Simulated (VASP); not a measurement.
# Mo4Rh11 (a cell with a defect) in VASP: single point with LDA

Aim: the single point of Mo4Rh11 (a cell with a defect) with LDA.

All numbers are computed with VASP 6.6.1; they aren't measurements. Logs are shortened: lines on timing, memory, paths and dates and some standing lists are left out, and cuts for length are marked.

## 1. The cell of the first run

The cell holds a defect, 15 atoms: a = 5.542 Å, b = 5.542 Å, c = 8.837 Å, α = 90.00°, β = 90.00°, γ = 60.00°.

## 2. Single point, LDA

The input, INCAR:

```
PREC     = Accurate       # precision mode
ENCUT    = 520            # plane-wave cutoff, eV
EDIFF    = 1E-7           # SCF threshold, eV
ISMEAR   = 0              # smearing method
SIGMA    = 0.1            # smearing width, eV
LREAL    = Auto         
LASPH    = True           # aspherical terms in the spheres
NELM     = 80             # most SCF steps
ALGO     = Normal         # electronic algorithm
ISIF     = 2              # what is computed and relaxed
LWAVE    = False          # write WAVECAR
LCHARG   = True           # write CHGCAR
LELF     = True           # ELF
LVHAR    = True         
NBANDS   = 124            # bands
```

The input, KPOINTS:

```
regular mesh
0
Gamma
  3 3 2
```

The input, POSCAR:

```
Mo4Rh11
1.0
    2.7709730000      4.7994610000      0.0000000000
   -2.7709730000      4.7994610000      0.0000000000
    0.0000000000      0.0000000000      8.8370480000
Mo Rh
4 11
Direct
    0.3340378699      0.3323684203      0.1263524878
    0.6697021964      0.6609951465      0.3782240404
    0.3393410278      0.3215050547      0.6263479614
    0.6696557034      0.6607570242      0.8744202815
    0.8369112790      0.8220060453      0.1263472825
    0.1663307029      0.6675885643      0.3832314818
    0.3413412718      0.8219183109      0.1263530536
    0.1624931545      0.1746080325      0.3751826402
    0.8359156309      0.3285086659      0.1264042019
    0.8326681193      0.8424451903      0.6264066915
    0.1663290621      0.6676572959      0.8695508953
    0.3250908386      0.8424098453      0.6264055599
    0.1624103117      0.1747121277      0.8775774444
    0.6631686223      0.1746831698      0.3751952009
    0.6631143436      0.1749049673      0.8775114722
```

Potentials or basis: VASP PAW LDA potentials, release 64 (Mo_sv, Rh_pv).

Started as:

```bash
cat potpaw_LDA.64/Mo_sv/POTCAR potpaw_LDA.64/Rh_pv/POTCAR > POTCAR
mpirun -np 1 vasp_std > vasp.out
```

OUTCAR:

```text
PREC = Accurate
   ENCUT = 520
   EDIFF = 1E-7
   ISMEAR = 0
   LREAL = Auto
   LASPH = True
   NELM = 80
   ISIF = 2

 ion  position               nearest neighbor table
   1  0.334  0.332  0.126-  15 2.71  13 2.71  14 2.71   8 2.71   7 2.73   5 2.73   9 2.77   9 2.77
                            11 2.78   6 2.78   5 2.81   7 2.81
   2  0.670  0.661  0.378-  14 2.71   8 2.71   5 2.73   7 2.73   9 2.74  10 2.75  12 2.75   6 2.77
                             6 2.77   8 2.83  14 2.83
   3  0.339  0.322  0.626-  10 2.70  12 2.70   8 2.71  15 2.71  14 2.71  13 2.71   6 2.72  11 2.72
                            12 2.85  10 2.85
   4  0.670  0.661  0.874-  15 2.71  13 2.71   7 2.73   5 2.73   9 2.74  12 2.75  10 2.75  11 2.77
                            11 2.77  13 2.83  15 2.83
   5  0.837  0.822  0.126-   2 2.73   4 2.73   1 2.73   9 2.74   7 2.75  11 2.77   6 2.77  14 2.78
                            15 2.78   7 2.80   9 2.80   1 2.81
   6  0.166  0.668  0.383-  12 2.68  10 2.68   3 2.72  14 2.74   8 2.74   7 2.77   5 2.77   2 2.77
                             2 2.77   1 2.78   8 2.80  14 2.80
   7  0.341  0.822  0.126-   2 2.73   4 2.73   1 2.73   9 2.74   5 2.75  11 2.77   6 2.77  13 2.77
                             8 2.78   5 2.80   9 2.80   1 2.81
   8  0.162  0.175  0.375-   9 2.70   1 2.71   3 2.71   2 2.71  12 2.73   6 2.74  14 2.77  14 2.77
                             7 2.78   6 2.80   2 2.83
   9  0.836  0.329  0.126-   8 2.70  14 2.70  13 2.70  15 2.70   7 2.74   5 2.74   2 2.74   4 2.74
                             1 2.77   1 2.77   5 2.80   7 2.80
  10  0.833  0.842  0.626-  11 2.68   6 2.68   3 2.70  12 2.73  15 2.73  14 2.73   4 2.75   2 2.75
                            12 2.81   3 2.85
  11  0.166  0.668  0.870-  12 2.68  10 2.68   3 2.72  15 2.74  13 2.74   7 2.77   5 2.77   4 2.77
                             4 2.77   1 2.78  13 2.80  15 2.80
  12  0.325  0.842  0.626-  11 2.68   6 2.68   3 2.70  10 2.73  13 2.73   8 2.73   4 2.75   2 2.75
                            10 2.81   3 2.85
  13  0.162  0.175  0.878-   9 2.70   1 2.71   3 2.71   4 2.71  12 2.73  11 2.74  15 2.77   7 2.77
                            15 2.78  11 2.80   4 2.83
  14  0.663  0.175  0.375-   9 2.70   1 2.71   3 2.71   2 2.71  10 2.73   6 2.74   8 2.77   8 2.77
                             5 2.78   6 2.80   2 2.83
  15  0.663  0.175  0.878-   9 2.70   1 2.71   3 2.71   4 2.71  10 2.73  11 2.74  13 2.77  13 2.78
                             5 2.78  11 2.80   4 2.83

  LATTYP: Found a hexagonal cell.
 ALAT       =     5.5419416505
 C/A-ratio  =     1.5945761535

  Lattice vectors:

 A1 = (   2.7709730000,  -4.7994610000,   0.0000000000)
 A2 = (   2.7709730000,   4.7994610000,   0.0000000000)
 A3 = (   0.0000000000,   0.0000000000,   8.8370480000)

Analysis of symmetry for initial positions (statically):
=====================================================================
 Subroutine PRICEL returns:
 Original cell was already a primitive cell.

 Routine SETGRP: Setting up the symmetry group for a
 hexagonal supercell.

 Subroutine GETGRP returns: Found  1 space group operations
 (whereof  1 operations were pure point group operations)
 out of a pool of 24 trial point group operations.

The static configuration has the point symmetry C_1 .

Analysis of symmetry for dynamics (positions and initial velocities):
=====================================================================
 Subroutine PRICEL returns:
 Original cell was already a primitive cell.

 Routine SETGRP: Setting up the symmetry group for a
 hexagonal supercell.

 Subroutine GETGRP returns: Found  1 space group operations
 (whereof  1 operations were pure point group operations)
 out of a pool of 24 trial point group operations.

The dynamic configuration has the point symmetry C_1 .

 Subroutine INISYM returns: Found  1 space group operations
 (whereof  1 operations are pure point group operations),
 and found     1 'primitive' translations

----------------------------------------------------------------------------------------

                                     Primitive cell

  volume of cell :     235.0509

  direct lattice vectors                    reciprocal lattice vectors
     2.770973000  4.799461000  0.000000000     0.180442032  0.104178365  0.000000000
    -2.770973000  4.799461000  0.000000000    -0.180442032  0.104178365  0.000000000
     0.000000000  0.000000000  8.837048000     0.000000000  0.000000000  0.113159960

  length of vectors
     5.541941650  5.541941650  8.837048000     0.208356567  0.208356567  0.113159960

  position of ions in fractional coordinates (direct lattice)
     0.334037870  0.332368420  0.126352488
     0.669702196  0.660995146  0.378224040
     0.339341028  0.321505055  0.626347961
     0.669655703  0.660757024  0.874420282
     0.836911279  0.822006045  0.126347282
     0.166330703  0.667588564  0.383231482
     0.341341272  0.821918311  0.126353054
     0.162493154  0.174608032  0.375182640
     0.835915631  0.328508666  0.126404202
     0.832668119  0.842445190  0.626406692
     0.166329062  0.667657296  0.869550895
     0.325090839  0.842409845  0.626405560
     0.162410312  0.174712128  0.877577444
     0.663168622  0.174683170  0.375195201
     0.663114344  0.174904967  0.877511472

  ion indices of the primitive-cell ions
   primitive index   ion index
                 1           1
                 2           2
                 3           3
                 4           4
                 5           5
                 6           6
                 7           7
                 8           8
                 9           9
                10          10
                11          11
                12          12
                13          13
                14          14
                15          15

----------------------------------------------------------------------------------------

 KPOINTS: regular mesh

Automatic generation of k-mesh.
 Grid dimensions read from file:
 generate k-points for:    3    3    2

 Generating k-lattice:

  Cartesian coordinates                     Fractional coordinates (reciprocal lattice)
     0.060147344  0.034726122  0.000000000     0.333333333 -0.000000000  0.000000000
    -0.060147344  0.034726122  0.000000000    -0.000000000  0.333333333  0.000000000
     0.000000000  0.000000000  0.056579980     0.000000000  0.000000000  0.500000000

  Length of vectors
     0.069452189  0.069452189  0.056579980

  Shift w.r.t. Gamma in fractional coordinates (k-lattice)
     0.000000000  0.000000000  0.000000000

 Subroutine IBZKPT returns following result:
 ===========================================

 Found     10 irreducible k-points:

 Following reciprocal coordinates:
            Coordinates               Weight
  0.000000  0.000000  0.000000      1.000000
  0.333333 -0.000000  0.000000      2.000000
  0.333333  0.333333  0.000000      2.000000
 -0.000000  0.333333  0.000000      2.000000
 -0.333333  0.333333  0.000000      2.000000
  0.000000  0.000000  0.500000      1.000000
  0.333333 -0.000000  0.500000      2.000000
  0.333333  0.333333  0.500000      2.000000
 -0.000000  0.333333  0.500000      2.000000
 -0.333333  0.333333  0.500000      2.000000
   k-points           NKPTS =     10   k-points in BZ     NKDIM =     10   number of bands    NBANDS=    124
   number of dos      NEDOS =    301   number of ions     NIONS =     15
   total plane-waves  NPLWV = 123480
   dimension x,y,z NGX =    42 NGY =   42 NGZ =   70
   dimension x,y,z NGXF=    84 NGYF=   84 NGZF=  140
   ions per type =               4  11
   NGX,Y,Z   is equivalent  to a cutoff of  12.60, 12.60, 13.17 a.u.
   NGXF,Y,Z  is equivalent  to a cutoff of  25.20, 25.20, 26.34 a.u.
 SYSTEM =  unknown system
   PREC   = accura    normal or accurate (medium, high low for compatibility)
   ISTART =      0    job   : 0-new  1-cont  2-samecut
   ICHARG =      2    charge: 1-file 2-atom 10-const
   ISPIN  =      1    spin polarized calculation?
   LNONCOLLINEAR =      F non collinear calculations
   LSORBIT =      F    spin-orbit coupling
   LASPH  =      T    aspherical Exc in radial PAW
   ENCUT  =  520.0 eV  38.22 Ry    6.18 a.u.  10.30 10.30 16.43*2*pi/ulx,y,z
   NELM   =     80;   NELMIN=  2; NELMDL= -5     # of ELM steps
   EDIFF  = 0.1E-06   stopping-criterion for ELM
   LREAL  =      T    real-space projection
   EDIFFG = 0.1E-05   stopping-criterion for IOM
   NSW    =      0    number of steps for IOM
   IBRION =     -1    ionic relax: 0-MD 1-quasi-New 2-CG
   NFREE  =      0    steps in history (QN), initial steepest desc. (CG)
   ISIF   =      2    stress and relaxation
   ISYM   =      2    0-nonsym 1-usesym 2-fastsym
   POTIM  = 0.5000    time-step for ionic-motion
   TEBEG  =    0.0;   TEEND  =   0.0 temperature during run
   PSTRESS=    0.0 pullay stress
   NELECT =     221.0000    total number of electrons
   NUPDOWN=      -1.0000    fix difference up-down
   EMIN   =  10.00;   EMAX   =-10.00  energy-range for DOS
   EFERMI =   0.00;   METHOD = LEGACY
   ISMEAR =     0;   SIGMA  =   0.10  broadening in eV -4-tet -1-fermi 0-gaus
   EFERMI_NEDOS =   21; number of points for ismear=-14 and -15
   IALGO  =     38    algorithm
   IMIX   =      4    mixing-type and parameters
     AMIX     =   0.40;   BMIX     =  1.00
     AMIX_MAG =   1.60;   BMIX_MAG =  1.00
  volume/ion in A,a.u.               =      15.67       105.75
  Fermi-wavevector in a.u.,A,eV,Ry     =   1.603805  3.030752 34.996782  2.572191
  Thomas-Fermi vector in A             =   2.700410
   LORBIT       =      0    0 simple, 1 ext, 2 COOP (PROOUT), +10 PAW based schemes
   GGA     = CA    functional components
   LHFCALC =     F    Hartree Fock is set to
   AEXX    =    0.0000 exact exchange contribution
   IVDW    =     0    specifies the selected vdW correction
   LEPSILON=     F    determine dielectric tensor
   LRPA    =     F    only Hartree local field effects (RPA)
 non-spin polarized calculation
 Gauss-broadening in eV      SIGMA  =   0.10
  energy-cutoff  :      520.00
  volume of cell :      235.05
 maximum number of plane-waves:      6375
 NGX is ok and might be reduce to    42
   NGX = 21   NGY = 21   NGZ = 33

 number of electron     221.0000006 magnetization

 Free energy of the ion-electron system (eV)
  ---------------------------------------------------
  ext. energy  EPLUGINS =         0.00000000
  ---------------------------------------------------
  free energy    TOTEN  =      -144.39708439 eV

  energy without entropy =     -144.35662525  energy(sigma->0) =     -144.37685482

 E-fermi :  10.4354     XC(G=0): -13.4788

 val. band max:       10.3748908469   @ k =   0.0000   0.0000   0.5000
 cond. band min:      10.4491667133   @ k =  -0.0000   0.3333   0.5000
 fundamental gap:      0.0742758664
 Fermi energy:        10.4354366661

 k-point     1 :       0.0000    0.0000    0.0000
  band No.  band energies     occupation
      1     -50.9149      2.00000
      2     -50.8490      2.00000
      3     -50.8487      2.00000
      4     -50.8025      2.00000
      5     -36.2074      2.00000
      6     -36.2070      2.00000
[... 1239 lines left out ...]
    121      11.2668      0.00000
    122      11.3400      0.00000
 [bands above 122 left out]

------------------------ aborting loop because EDIFF is reached ----------------------------------------

  FORCE on cell =-STRESS in cart. coord.  units (eV):
  Direction    XX          YY          ZZ          XY          YZ          ZX
  --------------------------------------------------------------------------------------
  -------------------------------------------------------------------------------------
  Total      -33.1784705    -32.9289003    -37.1318773      0.2166989      0.0017330      0.0007172
  in kB     -226.1543643   -224.4532193   -253.1019657      1.4770841      0.0118128      0.0048883
  external PRESSURE =    -234.5698497 kB  Pullay stress =       0.0000000 kB

 VOLUME and BASIS-vectors are now :
 -----------------------------------------------------------------------------
  energy-cutoff  :      520.00
  volume of cell :      235.05
      direct lattice vectors                 reciprocal lattice vectors
     2.770973000  4.799461000  0.000000000     0.180442032  0.104178365  0.000000000
    -2.770973000  4.799461000  0.000000000    -0.180442032  0.104178365  0.000000000
     0.000000000  0.000000000  8.837048000     0.000000000  0.000000000  0.113159960

 POSITION                                       TOTAL-FORCE (eV/Angst)
 -----------------------------------------------------------------------------------
      0.00463      3.19839      1.11658         0.003171     -0.003817      0.001511
      0.02413      6.38663      3.34238         0.004192     -0.004314      0.009553
      0.04942      3.17170      5.53507        -0.011285      0.007288      0.001485
      0.02466      6.38526      7.72729         0.000503      0.001491     -0.008209
      0.04130      7.96191      1.11654        -0.008925      0.012948      0.001602
     -1.38897      4.00236      3.38663        -0.004480      0.001749     -0.009934
     -1.33167      5.58302      1.11659        -0.015837      0.003316      0.002222
     -0.03357      1.61790      3.31551        -0.001603     -0.015586      0.005335
      1.40601      5.58861      1.11704         0.007956     -0.005550     -0.002090
     -0.02709      8.03964      5.53559         0.001815      0.002548      0.000145
     -1.38917      4.00268      7.68426        -0.005453      0.000178      0.007450
     -1.43348      5.60337      5.53558        -0.002510     -0.000334     -0.001185
     -0.03409      1.61801      7.75519         0.001403     -0.013485     -0.007756
      1.35358      4.02124      3.31562         0.013737      0.009654      0.005482
      1.35282      4.02204      7.75461         0.017317      0.003914     -0.005611
 -----------------------------------------------------------------------------------
    total drift:                                0.001919     -0.001409     -0.000583

  FREE ENERGIE OF THE ION-ELECTRON SYSTEM (eV)
  ---------------------------------------------------
  free  energy   TOTEN  =      -144.3970843902 eV

  energy  without entropy=     -144.3566252453  energy(sigma->0) =     -144.37685482
```

It took 10 min on 1 thread of Intel Xeon Platinum 8375C at 2.90GHz (Ice Lake), shared host; peak memory 0.39 GiB.

Results:

```
Free energy            : -144.3971 eV
Pressure               : -23.5 GPa
Largest force          : 0.019 eV/Å
Band gap on the k mesh : zero (an odd number of electrons rules out a gap without spin polarisation)
```

Forces in eV/Å, atoms in the order of the input:
```
Mo   0.003 -0.004  0.002
Mo   0.004 -0.004  0.010
Mo  -0.011  0.007  0.001
Mo   0.001  0.001 -0.008
Rh  -0.009  0.013  0.002
Rh  -0.004  0.002 -0.010
Rh  -0.016  0.003  0.002
Rh  -0.002 -0.016  0.005
Rh   0.008 -0.006 -0.002
Rh   0.002  0.003  0.000
Rh  -0.005  0.000  0.007
Rh  -0.003  0.000 -0.001
Rh   0.001 -0.013 -0.008
Rh   0.014  0.010  0.005
Rh   0.017  0.004 -0.006
```

Levels at points of the mesh, in eV from the Fermi level:
```tsv
k point	band 109	band 110	band 111	band 112	band 113	band 114
(0.00, 0.00, 0.00)	0.43	0.49	0.51	0.65	0.66	0.78
(0.00, 0.00, 0.50)	0.38	0.43	0.49	0.53	0.96	0.98
```

Caveat: the k points lie up to 0.44 Å⁻¹ apart, too coarse for converged energies and pressures of a metal.

The gap in the log of VASP goes by the Fermi energy; the results here count the filled bands.